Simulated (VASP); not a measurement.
# SrZn3 (P-6m2) in VASP: further runs

Runs on SrZn3. Level: PBE. Tasks: single point.

Everything below comes from runs of VASP 6.6.1. Logs are shortened: lines on timing, memory, paths and dates and some standing lists are left out, and cuts for length are marked.

### 1 The cell of the first run

It takes space group P-6m2 (No. 187, hexagonal). The conventional cell has a = 3.339 Å, b = 3.339 Å, c = 10.548 Å, α = 90.00°, β = 90.00°, γ = 120.00°. Sr (site symmetry -6m2) has 6 Sr at 3.34 Å and 6 Zn at 3.52 Å within 4.4 Å. Within 4.0 Å of Zn (site symmetry -6m2) lie 12 Zn at 3.02 to 3.34 Å. Within 4.0 Å of Zn (site symmetry 3m) lie 9 Zn at 3.02 to 3.34 Å and 3 Sr at 3.52 Å.

### 2 Single point, PBE (Mg replaced by Zn, lengths x 0.945, strained)

Input file INCAR:

```
SYSTEM = SrZn3
PREC = Accurate ; ENCUT = 520
EDIFF = 1E-6 ; ISMEAR = 0
SIGMA = 0.1 ; LREAL = .False.
LASPH = .True. ; NELM = 100
ALGO = Normal ; ISIF = 2
LWAVE = .False. ; LCHARG = .False.
GGA = PE ; NBANDS = 31
```

Input file KPOINTS:

```
regular mesh
0
Gamma
  15 15 4
  0 0 0
```

Input file POSCAR:

```
SrZn3
1.0
    3.3387944587      0.0000000000      0.0000000000
   -1.6693972294      2.8914808193      0.0000000000
    0.0000000000      0.0000000000     10.5476113268
Sr Zn
1 3
Direct
    0.6666666700      0.3333333300      0.5000000000
    0.6666666700      0.3333333300      0.0000000000
    0.0000000000      0.0000000000      0.2204254975
    0.0000000000      0.0000000000      0.7795745025
```

Potentials or basis: VASP PAW PBE potentials, release 64 (Sr_sv, Zn).

Run with:

```bash
> cat potpaw_PBE.64/Sr_sv/POTCAR potpaw_PBE.64/Zn/POTCAR > POTCAR
> mpirun -np 1 vasp_std > vasp.out
```

OUTCAR:

```text
SYSTEM = SrZn3
   PREC = Accurate
   ENCUT = 520
   EDIFF = 1E-6
   ISMEAR = 0
   LREAL = .False.
   LASPH = .True.
   NELM = 100
   ISIF = 2
   GGA = PE

 ion  position               nearest neighbor table
   1  0.667  0.333  0.500-   3 3.52   4 3.52   3 3.52   4 3.52   3 3.52   4 3.52
   2  0.667  0.333  0.000-   3 3.02   4 3.02   3 3.02   4 3.02   3 3.02   4 3.02
   3  0.000  0.000  0.220-   2 3.02   2 3.02   2 3.02   1 3.52   1 3.52   1 3.52
   4  0.000  0.000  0.780-   2 3.02   2 3.02   2 3.02   1 3.52   1 3.52   1 3.52

  LATTYP: Found a hexagonal cell.
 ALAT       =     3.3387944587
 C/A-ratio  =     3.1591077131

  Lattice vectors:

 A1 = (   3.3387944587,   0.0000000000,   0.0000000000)
 A2 = (  -1.6693972294,   2.8914808193,   0.0000000000)
 A3 = (   0.0000000000,   0.0000000000,  10.5476113268)

Analysis of symmetry for initial positions (statically):
=====================================================================
 Subroutine PRICEL returns:
 Original cell was already a primitive cell.

 Routine SETGRP: Setting up the symmetry group for a
 hexagonal supercell.

 Subroutine GETGRP returns: Found 12 space group operations
 (whereof 12 operations were pure point group operations)
 out of a pool of 24 trial point group operations.

The static configuration has the point symmetry D_3h.

Analysis of symmetry for dynamics (positions and initial velocities):
=====================================================================
 Subroutine PRICEL returns:
 Original cell was already a primitive cell.

 Routine SETGRP: Setting up the symmetry group for a
 hexagonal supercell.

 Subroutine GETGRP returns: Found 12 space group operations
 (whereof 12 operations were pure point group operations)
 out of a pool of 24 trial point group operations.

The dynamic configuration has the point symmetry D_3h.

 Subroutine INISYM returns: Found 12 space group operations
 (whereof 12 operations are pure point group operations),
 and found     1 'primitive' translations

----------------------------------------------------------------------------------------

                                     Primitive cell

  volume of cell :     101.8273

  direct lattice vectors                    reciprocal lattice vectors
     3.338794459  0.000000000  0.000000000     0.299509303  0.172921777  0.000000000
    -1.669397229  2.891480819  0.000000000     0.000000000  0.345843553  0.000000000
     0.000000000  0.000000000 10.547611327     0.000000000  0.000000000  0.094808196

  length of vectors
     3.338794459  3.338794459 10.547611327     0.345843553  0.345843553  0.094808196

  position of ions in fractional coordinates (direct lattice)
     0.666666670  0.333333330  0.500000000
     0.666666670  0.333333330  0.000000000
     0.000000000  0.000000000  0.220425498
     0.000000000  0.000000000  0.779574502

  ion indices of the primitive-cell ions
   primitive index   ion index
                 1           1
                 2           2
                 3           3
                 4           4

----------------------------------------------------------------------------------------

 KPOINTS: regular mesh

Automatic generation of k-mesh.
 Grid dimensions read from file:
 generate k-points for:   15   15    4

 Generating k-lattice:

  Cartesian coordinates                     Fractional coordinates (reciprocal lattice)
     0.019967287  0.011528118  0.000000000     0.066666667  0.000000000  0.000000000
     0.000000000  0.023056237  0.000000000     0.000000000  0.066666667  0.000000000
     0.000000000  0.000000000  0.023702049     0.000000000  0.000000000  0.250000000

  Length of vectors
     0.023056237  0.023056237  0.023702049

  Shift w.r.t. Gamma in fractional coordinates (k-lattice)
     0.000000000  0.000000000  0.000000000

 Subroutine IBZKPT returns following result:
 ===========================================

 Found     81 irreducible k-points:

 Following reciprocal coordinates:
            Coordinates               Weight
  0.000000  0.000000  0.000000      1.000000
  0.066667  0.000000  0.000000      6.000000
  0.133333  0.000000  0.000000      6.000000
  0.200000 -0.000000  0.000000      6.000000
  0.266667  0.000000  0.000000      6.000000
  0.333333  0.000000  0.000000      6.000000
[... 16 lines left out ...]
  0.333333  0.200000  0.000000     12.000000
  0.400000  0.200000  0.000000      6.000000
 [... further k-points ...]
   k-points           NKPTS =     81   k-points in BZ     NKDIM =     81   number of bands    NBANDS=     31
   number of dos      NEDOS =    301   number of ions     NIONS =      4
   total plane-waves  NPLWV =  62720
   dimension x,y,z NGX =    28 NGY =   28 NGZ =   80
   dimension x,y,z NGXF=    56 NGYF=   56 NGZF=  160
   ions per type =               1   3
   NGX,Y,Z   is equivalent  to a cutoff of  13.94, 13.94, 12.61 a.u.
   NGXF,Y,Z  is equivalent  to a cutoff of  27.88, 27.88, 25.22 a.u.
 SYSTEM =  SrZn3
   PREC   = accura    normal or accurate (medium, high low for compatibility)
   ISTART =      0    job   : 0-new  1-cont  2-samecut
   ICHARG =      2    charge: 1-file 2-atom 10-const
   ISPIN  =      1    spin polarized calculation?
   LNONCOLLINEAR =      F non collinear calculations
   LSORBIT =      F    spin-orbit coupling
   LASPH  =      T    aspherical Exc in radial PAW
   ENCUT  =  520.0 eV  38.22 Ry    6.18 a.u.   6.21  6.21 19.61*2*pi/ulx,y,z
   NELM   =    100;   NELMIN=  2; NELMDL= -5     # of ELM steps
   EDIFF  = 0.1E-05   stopping-criterion for ELM
   LREAL  =      F    real-space projection
   EDIFFG = 0.1E-04   stopping-criterion for IOM
   NSW    =      0    number of steps for IOM
   IBRION =     -1    ionic relax: 0-MD 1-quasi-New 2-CG
   NFREE  =      0    steps in history (QN), initial steepest desc. (CG)
   ISIF   =      2    stress and relaxation
   ISYM   =      2    0-nonsym 1-usesym 2-fastsym
   POTIM  = 0.5000    time-step for ionic-motion
   TEBEG  =    0.0;   TEEND  =   0.0 temperature during run
   PSTRESS=    0.0 pullay stress
   NELECT =      46.0000    total number of electrons
   NUPDOWN=      -1.0000    fix difference up-down
   EMIN   =  10.00;   EMAX   =-10.00  energy-range for DOS
   EFERMI =   0.00;   METHOD = LEGACY
   ISMEAR =     0;   SIGMA  =   0.10  broadening in eV -4-tet -1-fermi 0-gaus
   EFERMI_NEDOS =   21; number of points for ismear=-14 and -15
   IALGO  =     38    algorithm
   IMIX   =      4    mixing-type and parameters
     AMIX     =   0.40;   BMIX     =  1.00
     AMIX_MAG =   1.60;   BMIX_MAG =  1.00
  volume/ion in A,a.u.               =      25.46       171.79
  Fermi-wavevector in a.u.,A,eV,Ry     =   1.256144  2.373768 21.468600  1.577898
  Thomas-Fermi vector in A             =   2.389866
   LORBIT       =      0    0 simple, 1 ext, 2 COOP (PROOUT), +10 PAW based schemes
   GGA     = PE    functional components
   LHFCALC =     F    Hartree Fock is set to
   AEXX    =    0.0000 exact exchange contribution
   IVDW    =     0    specifies the selected vdW correction
   LEPSILON=     F    determine dielectric tensor
   LRPA    =     F    only Hartree local field effects (RPA)
 non-spin polarized calculation
 Gauss-broadening in eV      SIGMA  =   0.10
  energy-cutoff  :      520.00
  volume of cell :      101.83
 maximum number of plane-waves:      2787
 NGX is ok and might be reduce to    28
   NGX = 13   NGY = 13   NGZ = 39

 number of electron      46.0000005 magnetization

 Free energy of the ion-electron system (eV)
  ---------------------------------------------------
  ext. energy  EPLUGINS =         0.00000000
  ---------------------------------------------------
  free energy    TOTEN  =        -3.58323436 eV

  energy without entropy =       -3.57191908  energy(sigma->0) =       -3.57757672

 E-fermi :   1.6868     XC(G=0):  -9.3828

 val. band max:        1.6695758498   @ k =   0.4000   0.0000   0.2500
 cond. band min:       1.6914314713   @ k =   0.4667   0.0000   0.2500
 fundamental gap:      0.0218556215
 Fermi energy:         1.6868181253

 k-point     1 :       0.0000    0.0000    0.0000
  band No.  band energies     occupation
      1     -34.3381      2.00000
      2     -16.3358      2.00000
      3     -15.7340      2.00000
      4     -15.7340      2.00000
      5      -5.6265      2.00000
      6      -5.4418      2.00000
[... 23 lines left out ...]
     30       8.4690      0.00000
     31      11.2186      0.00000

 k-point     2 :       0.0667    0.0000    0.0000
  band No.  band energies     occupation
      1     -34.3297      2.00000
      2     -16.3248      2.00000
      3     -15.8018      2.00000
      4     -15.7481      2.00000
      5      -5.5534      2.00000
      6      -5.4318      2.00000
[... 23 lines left out ...]
     30       9.0379      0.00000
     31      10.1190      0.00000

 k-point     3 :       0.1333    0.0000    0.0000
  band No.  band energies     occupation
      1     -34.3058      2.00000
      2     -16.2934      2.00000
      3     -15.9890      2.00000
      4     -15.7877      2.00000
      5      -5.4149      2.00000
      6      -5.3804      2.00000
[... 23 lines left out ...]
     30       8.3311      0.00000
     31       9.1764      0.00000

 k-point     4 :       0.2000   -0.0000    0.0000
  band No.  band energies     occupation
      1     -34.2703      2.00000
      2     -16.2537      2.00000
      3     -16.2468      2.00000
      4     -15.8453      2.00000
      5      -5.4041      2.00000
      6      -5.3346      2.00000
[... 23 lines left out ...]
     30       7.3675      0.00000
     31       7.8942      0.00000

 k-point     5 :       0.2667    0.0000    0.0000
  band No.  band energies     occupation
      1     -34.2291      2.00000
      2     -16.5433      2.00000
      3     -16.1926      2.00000
      4     -15.9103      2.00000
      5      -5.4166      2.00000
      6      -5.3709      2.00000
[... 23 lines left out ...]
     30       6.9543      0.00000
     31       7.0300      0.00000
[... 542 lines left out ...]
     30       6.2639      0.00000
     31       6.6106      0.00000

 k-point    22 :       0.2667    0.2000    0.0000
  band No.  band energies     occupation
      1     -34.1499      2.00000
      2     -16.8675      2.00000
      3     -16.2560      2.00000
      4     -16.0882      2.00000
      5      -5.4105      2.00000
      6      -5.4006      2.00000
[... 23 lines left out ...]
     30       5.9188      0.00000
     31       6.5315      0.00000

 k-point    23 :       0.3333    0.2000    0.0000
  band No.  band energies     occupation
      1     -34.1296      2.00000
      2     -16.9438      2.00000
      3     -16.3442      2.00000
      4     -16.0614      2.00000
      5      -5.4283      2.00000
      6      -5.4037      2.00000
[... 23 lines left out ...]
     30       5.5817      0.00000
     31       6.3339      0.00000

 k-point    24 :       0.4000    0.2000    0.0000
  band No.  band energies     occupation
      1     -34.1223      2.00000
      2     -16.9696      2.00000
      3     -16.3762      2.00000
      4     -16.0519      2.00000
      5      -5.4349      2.00000
      6      -5.4043      2.00000
[... 23 lines left out ...]
     30       5.7333      0.00000
     31       6.2429      0.00000

 [... further k-points ...]
[... 5 lines left out ...]
  --------------------------------------------------------------------------------------
  -------------------------------------------------------------------------------------
  Total        0.5449297      0.5449297     -4.8628010     -0.0000000      0.0000000      0.0000000
  in kB        8.5740681      8.5740681    -76.5126004     -0.0000000      0.0000000      0.0000000
  external PRESSURE =     -19.7881547 kB  Pullay stress =       0.0000000 kB

 VOLUME and BASIS-vectors are now :
 -----------------------------------------------------------------------------
  energy-cutoff  :      520.00
  volume of cell :      101.83
      direct lattice vectors                 reciprocal lattice vectors
     3.338794459  0.000000000  0.000000000     0.299509303  0.172921777  0.000000000
    -1.669397229  2.891480819  0.000000000     0.000000000  0.345843553  0.000000000
     0.000000000  0.000000000 10.547611327     0.000000000  0.000000000  0.094808196

 POSITION                                       TOTAL-FORCE (eV/Angst)
 -----------------------------------------------------------------------------------
      1.66940      0.96383      5.27381        -0.000000      0.000000      0.000000
      1.66940      0.96383      0.00000         0.000000      0.000000      0.000000
      0.00000      0.00000      2.32496        -0.000000     -0.000000     -0.089837
      0.00000      0.00000      8.22265        -0.000000      0.000000      0.089837
 -----------------------------------------------------------------------------------
    total drift:                               -0.000016      0.000009     -0.000000

  FREE ENERGIE OF THE ION-ELECTRON SYSTEM (eV)
  ---------------------------------------------------
  free  energy   TOTEN  =        -3.5832343573 eV

  energy  without entropy=       -3.5719190787  energy(sigma->0) =       -3.57757672
```

It took 3 min on 1 thread of Intel Xeon Platinum 8488C (Sapphire Rapids), shared host; peak memory 0.38 GiB.

What came out:

| Quantity | Value |
| --- | --- |
| Free energy | -3.5832 eV |
| Pressure | -2.0 GPa |
| Largest force | 0.090 eV/Å |
| Band gap on the k mesh | zero (bands 23 and 24 overlap by 1.32 eV) |

Forces in eV/Å, atoms in the order of the input:
```
Sr   0.000  0.000  0.000
Zn   0.000  0.000  0.000
Zn   0.000  0.000 -0.090
Zn   0.000  0.000  0.090
```

Caveat: the cell differs from its parent crystal (Mg replaced by Zn, lengths x 0.945, strained); the stress differs along the axes, from -8 to 1 GPa.

### 3 Single point, PBE (Mg replaced by Zn, lengths x 0.945, strained)

Input file INCAR:

```
PREC     = Accurate       # precision mode
ENCUT    = 520            # plane-wave cutoff, eV
EDIFF    = 1E-6           # SCF threshold, eV
ISMEAR   = 0              # smearing method
SIGMA    = 0.1            # smearing width, eV
LREAL    = False          # projectors in reciprocal space
LASPH    = True           # aspherical terms in the spheres
NELM     = 100            # most SCF steps
ALGO     = Normal         # electronic algorithm
ISIF     = 2              # what is computed and relaxed
LWAVE    = False          # write WAVECAR
LCHARG   = True           # write CHGCAR
GGA      = PE             # functional
LELF     = True           # ELF
LVHAR    = True         
NBANDS   = 31             # bands
```

Input file KPOINTS:

```
Automatic mesh
0
Gamma
  6 6 2
```

POSCAR is that of step 2.

Potentials or basis: VASP PAW PBE potentials, release 64 (Sr_sv, Zn).

Run with:

```bash
> cat potpaw_PBE.64/Sr_sv/POTCAR potpaw_PBE.64/Zn/POTCAR > POTCAR
> mpirun -np 1 vasp_std > vasp.out
```

OUTCAR:

```text
PREC = Accurate
   ENCUT = 520
   EDIFF = 1E-6
   ISMEAR = 0
   LREAL = False
   LASPH = True
   NELM = 100
   ISIF = 2
   GGA = PE

 ion  position               nearest neighbor table
   1  0.667  0.333  0.500-   3 3.52   4 3.52   3 3.52   4 3.52   3 3.52   4 3.52
   2  0.667  0.333  0.000-   3 3.02   4 3.02   3 3.02   4 3.02   3 3.02   4 3.02
   3  0.000  0.000  0.220-   2 3.02   2 3.02   2 3.02   1 3.52   1 3.52   1 3.52
   4  0.000  0.000  0.780-   2 3.02   2 3.02   2 3.02   1 3.52   1 3.52   1 3.52

  LATTYP: Found a hexagonal cell.
[... 664 lines left out ...]
  --------------------------------------------------------------------------------------
  -------------------------------------------------------------------------------------
  Total        0.9689391      0.9689391     -4.7362461     -0.0000000      0.0000000      0.0000000
  in kB       15.2455454     15.2455454    -74.5213521     -0.0000000      0.0000000      0.0000000
  external PRESSURE =     -14.6767538 kB  Pullay stress =       0.0000000 kB

 VOLUME and BASIS-vectors are now :
 -----------------------------------------------------------------------------
  energy-cutoff  :      520.00
  volume of cell :      101.83
      direct lattice vectors                 reciprocal lattice vectors
     3.338794459  0.000000000  0.000000000     0.299509303  0.172921777  0.000000000
    -1.669397229  2.891480819  0.000000000     0.000000000  0.345843553  0.000000000
     0.000000000  0.000000000 10.547611327     0.000000000  0.000000000  0.094808196

 POSITION                                       TOTAL-FORCE (eV/Angst)
 -----------------------------------------------------------------------------------
      1.66940      0.96383      5.27381         0.000000      0.000000      0.000000
      1.66940      0.96383      0.00000        -0.000000     -0.000000      0.000000
      0.00000      0.00000      2.32496        -0.000000     -0.000000     -0.180421
      0.00000      0.00000      8.22265        -0.000000     -0.000000      0.180421
 -----------------------------------------------------------------------------------
    total drift:                               -0.000016      0.000009     -0.000000

  FREE ENERGIE OF THE ION-ELECTRON SYSTEM (eV)
  ---------------------------------------------------
  free  energy   TOTEN  =        -3.5145268457 eV

  energy  without entropy=       -3.4952643436  energy(sigma->0) =       -3.50489559
```

Wall time 48 s (1 thread of Intel Xeon Platinum 8488C (Sapphire Rapids), shared host); peak memory 0.25 GiB.

What came out:

| Item | Value |
| --- | --- |
| Free energy | -3.5145 eV |
| Pressure | -1.5 GPa |
| Largest force | 0.180 eV/Å |
| Band gap on the k mesh | zero (bands 23 and 24 overlap by 1.13 eV) |

Forces on the atoms (eV/Å):
```
Sr   0.000  0.000  0.000
Zn   0.000  0.000  0.000
Zn   0.000  0.000 -0.180
Zn   0.000  0.000  0.180
```

Levels at points of the mesh, in eV from the Fermi level:
```csv
k point,band 19,band 20,band 21,band 22,band 23,band 24,band 25,band 26,band 27,band 28
"(0.00, 0.00, 0.00)",-6.54,-6.54,-5.64,-4.21,-1.21,-0.47,3.07,3.23,3.23,6.33
"(0.50, 0.00, 0.00)",-6.51,-2.80,-2.09,-1.97,-0.93,-0.87,0.62,1.41,1.41,4.31
"(0.00, 0.00, 0.50)",-6.54,-6.54,-5.99,-3.22,-2.60,0.23,3.23,3.23,3.30,6.21
"(0.50, 0.00, 0.50)",-6.51,-2.79,-2.19,-1.88,-0.93,-0.53,-0.27,1.49,2.69,3.70
```

Caveat: the k points lie up to 0.36 Å⁻¹ apart, too coarse for converged energies and pressures of a metal; the cell differs from its parent crystal (Mg replaced by Zn, lengths x 0.945, strained).

The gap in the log of VASP goes by the Fermi energy; the results here count the filled bands.